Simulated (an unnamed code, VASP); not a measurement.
# AlH3 (Pnnm (measured, COD) AlH3, size series): VASP beside the unnamed code, part 2 of 2

One calculation is typed for both programs; each brings its own data sets. How far apart do they land? Of the first pair: The structure shown is the start of the unnamed-code relaxation below; VASP solves that cell, so the two are compared at the walk's first step.

VASP 6.6.1 and the unnamed code.

So far: Starting point; the unnamed code: relaxation, PBEsol; VASP: single point, PBEsol, start cell, pair 1.

**3. VASP: single point, PBEsol, start cell, pair 1 (continued)**

Level of this step: PBEsol; plane waves and PAW (Al, H) (VASP).

Numbers of over 12 decimals in the logs are rounded to 6 here.

From OUTCAR (step 3):

```text
  FREE ENERGIE OF THE ION-ELECTRON SYSTEM (eV)
  ---------------------------------------------------
  free  energy   TOTEN  =      -660.5286734426 eV

  energy  without entropy=     -660.5286734426  energy(sigma->0) =     -660.52867344
```

The run ends at a pressure of -1.11 GPa, with forces up to 0.82 eV/Å.

**4. Comparison**

Known differences besides the potentials themselves: the cutoff is 420 eV in the unnamed code and 400 eV in VASP (PREC = Accurate, projectors in real space); the unnamed code makes its cores anew for this functional, VASP keeps those of its PBE data sets. Total energies have different zeros and are not compared.

Forces on 7 of the 192 atoms, those with the largest forces and the largest differences (eV/Å; atoms numbered as in POSCAR):

```csv
atom,"unnamed code x, y, z","VASP x, y, z"
H59,"0.112, 0.800, 0.000","0.115, 0.811, 0.000"
H60,"-0.112, -0.800, 0.000","-0.115, -0.811, 0.000"
H61,"-0.112, 0.800, 0.000","-0.115, 0.811, 0.000"
H62,"0.112, -0.800, 0.000","0.115, -0.811, 0.000"
H114,"-0.112, -0.800, 0.000","-0.115, -0.811, 0.000"
H115,"-0.112, 0.800, 0.000","-0.115, 0.811, 0.000"
H116,"0.112, -0.800, 0.000","0.115, -0.811, 0.000"
```

The forces differ by 3.4 meV/Å r.m.s., which is 1.0 % of the r.m.s. force of 0.353 eV/Å (both taken over all components).

**5. The unnamed code: relaxation, PBEsol**

This run makes the geometry at which the two programs are then compared. The cell compared in this pair holds 1839.39 Å³, against 1828.49 Å³ for the pair before.

The structure compared here is the end of the unnamed-code relaxation.

This is the run of step 2 again, met here at its other cell.

**6. VASP: single point, PBEsol, relaxed cell, pair 2**

The same cell, functional, mesh and smearing now go to VASP, with its own data sets.

Contents of INCAR:

```
SYSTEM = AlH3
PREC = Accurate
ENCUT = 500
EDIFF = 1E-06
NELM = 120
ISMEAR = -1
SIGMA = 0.025
LREAL = Auto
ALGO = Normal
GGA = PS
NBANDS = 278
LORBIT = 11
LWAVE = .FALSE.
LCHARG = .FALSE.
ISIF = 2
LASPH = .TRUE.
GGA_COMPAT = .FALSE.
EFERMI = MIDGAP
```

Contents of POSCAR:

```
AlH3
1.0
   10.8107700000      0.0000000000      0.0000000000
    0.0000000000     14.7151640000      0.0000000000
    0.0000000000      0.0000000000     11.5624930000
Al H
48 144
Direct
    0.0000000000      0.0000000000      0.2500000000
    0.2500000000      0.2500000000      0.0000000000
    0.3946800000      0.0430700000      0.0000000000
    0.1053200000      0.4569300000      0.0000000000
    0.3553200000      0.2930700000      0.2500000000
    0.1446800000      0.2069300000      0.2500000000
    0.0000000000      0.0000000000      0.7500000000
    0.2500000000      0.2500000000      0.5000000000
    0.3946800000      0.0430700000      0.5000000000
    0.1053200000      0.4569300000      0.5000000000
    0.3553200000      0.2930700000      0.7500000000
    0.1446800000      0.2069300000      0.7500000000
    0.0000000000      0.5000000000      0.2500000000
    0.2500000000      0.7500000000      0.0000000000
    0.3946800000      0.5430700000      0.0000000000
    0.1053200000      0.9569300000      0.0000000000
    0.3553200000      0.7930700000      0.2500000000
    0.1446800000      0.7069300000      0.2500000000
    0.0000000000      0.5000000000      0.7500000000
    0.2500000000      0.7500000000      0.5000000000
    0.3946800000      0.5430700000      0.5000000000
    0.1053200000      0.9569300000      0.5000000000
    0.3553200000      0.7930700000      0.7500000000
    0.1446800000      0.7069300000      0.7500000000
    0.5000000000      0.0000000000      0.2500000000
    0.7500000000      0.2500000000      0.0000000000
    0.8946800000      0.0430700000      0.0000000000
    0.6053200000      0.4569300000      0.0000000000
    0.8553200000      0.2930700000      0.2500000000
    0.6446800000      0.2069300000      0.2500000000
[... 156 atom lines left out ...]
    0.6993600000      0.8200600000      0.7500000000
    0.8006400000      0.6799400000      0.7500000000
    0.8397700000      0.6517000000      0.5000000000
    0.6602300000      0.8483000000      0.5000000000
    0.9102300000      0.9017000000      0.7500000000
    0.5897700000      0.5983000000      0.7500000000
```

Contents of KPOINTS:

```
Automatic mesh
0
Gamma
1 1 1
0 0 0
```

The projector-augmented-wave data sets are Al and H (PBE family, release 64).

Run with:

```console
$ export OMP_NUM_THREADS=4
$ mpirun -np 1 vasp_gam
```

Log:

```text
[banner, memory and clock lines left out]
running    1 mpi-ranks, on    1 nodes
[...]
Offloading initialized ...    1 GPUs detected
[...]
[... a notice as in an earlier step ...]

 LDA part: xc-table for (Slater+PW92), standard interpolation
 POSCAR, INCAR and KPOINTS ok, starting setup
[...]
entering main loop
       N       E                     dE             d eps       ncg     rms          rms(c)
DAV:   1     0.973825358601E+03    0.97383E+03   -0.11221E+05   556   0.861E+02
DAV:   2    -0.482036622087E+03   -0.14559E+04   -0.12575E+04   856   0.164E+02
DAV:   3    -0.696017524132E+03   -0.21398E+03   -0.20923E+03   672   0.552E+01
DAV:   4    -0.702281968132E+03   -0.62644E+01   -0.62538E+01   688   0.101E+01
[...]
DAV:  13    -0.667430683354E+03   -0.81738E-05   -0.42620E-05   688   0.108E-02    0.778E-03
DAV:  14    -0.667430689502E+03   -0.61479E-05   -0.13351E-05   600   0.521E-03    0.279E-03
DAV:  15    -0.667430689699E+03   -0.19692E-06   -0.93017E-07   536   0.168E-03
   1 F= -.66743069E+03 E0= -.66743069E+03  d E =0.000000E+00
```

From OUTCAR (step 6):

```text
  FREE ENERGIE OF THE ION-ELECTRON SYSTEM (eV)
  ---------------------------------------------------
  free  energy   TOTEN  =      -667.4306896989 eV

  energy  without entropy=     -667.4306896989  energy(sigma->0) =     -667.43068970
```

The run ends at a pressure of -0.15 GPa, with forces up to 0.0093 eV/Å.

**7. Differences**

What differs besides the data sets and the points named for the pairs above, as far as they apply: the cutoff is 420 eV in the unnamed code and 500 eV in VASP (PREC = Accurate, projectors in real space). Total energies have different zeros and are not compared.

Both answers:

```csv
quantity,unnamed code,VASP,difference
pressure (GPa),0.02,-0.15,+0.17
gap on the k mesh (eV),3.184,3.188,-0.003
```

A gap on the mesh is an upper bound, since the band edges may lie between its points.

**8. Results**

```json
{
  "r.m.s. force difference (single point, PBEsol, start cell, pair 1)": "0.96 % of the r.m.s. force",
  "difference in gap on the k mesh (single point, PBEsol, relaxed cell, pair 2)": "-0.0032 eV"
}
```

In words: The r.m.s. force difference is 0.96 % of the r.m.s. force (single point, PBEsol, start cell, pair 1), within the 3 % picked in this series as the mark of a large difference. How closely two codes agree says nothing of how well the functional describes the real material.

[Lines on the potential files, build, host, timing and source positions are cut from VASP's logs without a mark.]

[Logs are printed without paths, hosts, clocks, repeated set-up lines and the standing remarks that a program may print on its own settings, such as how far it seeks lower states.]

[Hosts, paths, dates, database ids (printed as entryN), source tags and the programs' standing remarks are cut or masked in the printed files.]

[VASP runs that did not converge can be left out without a line of their own.]
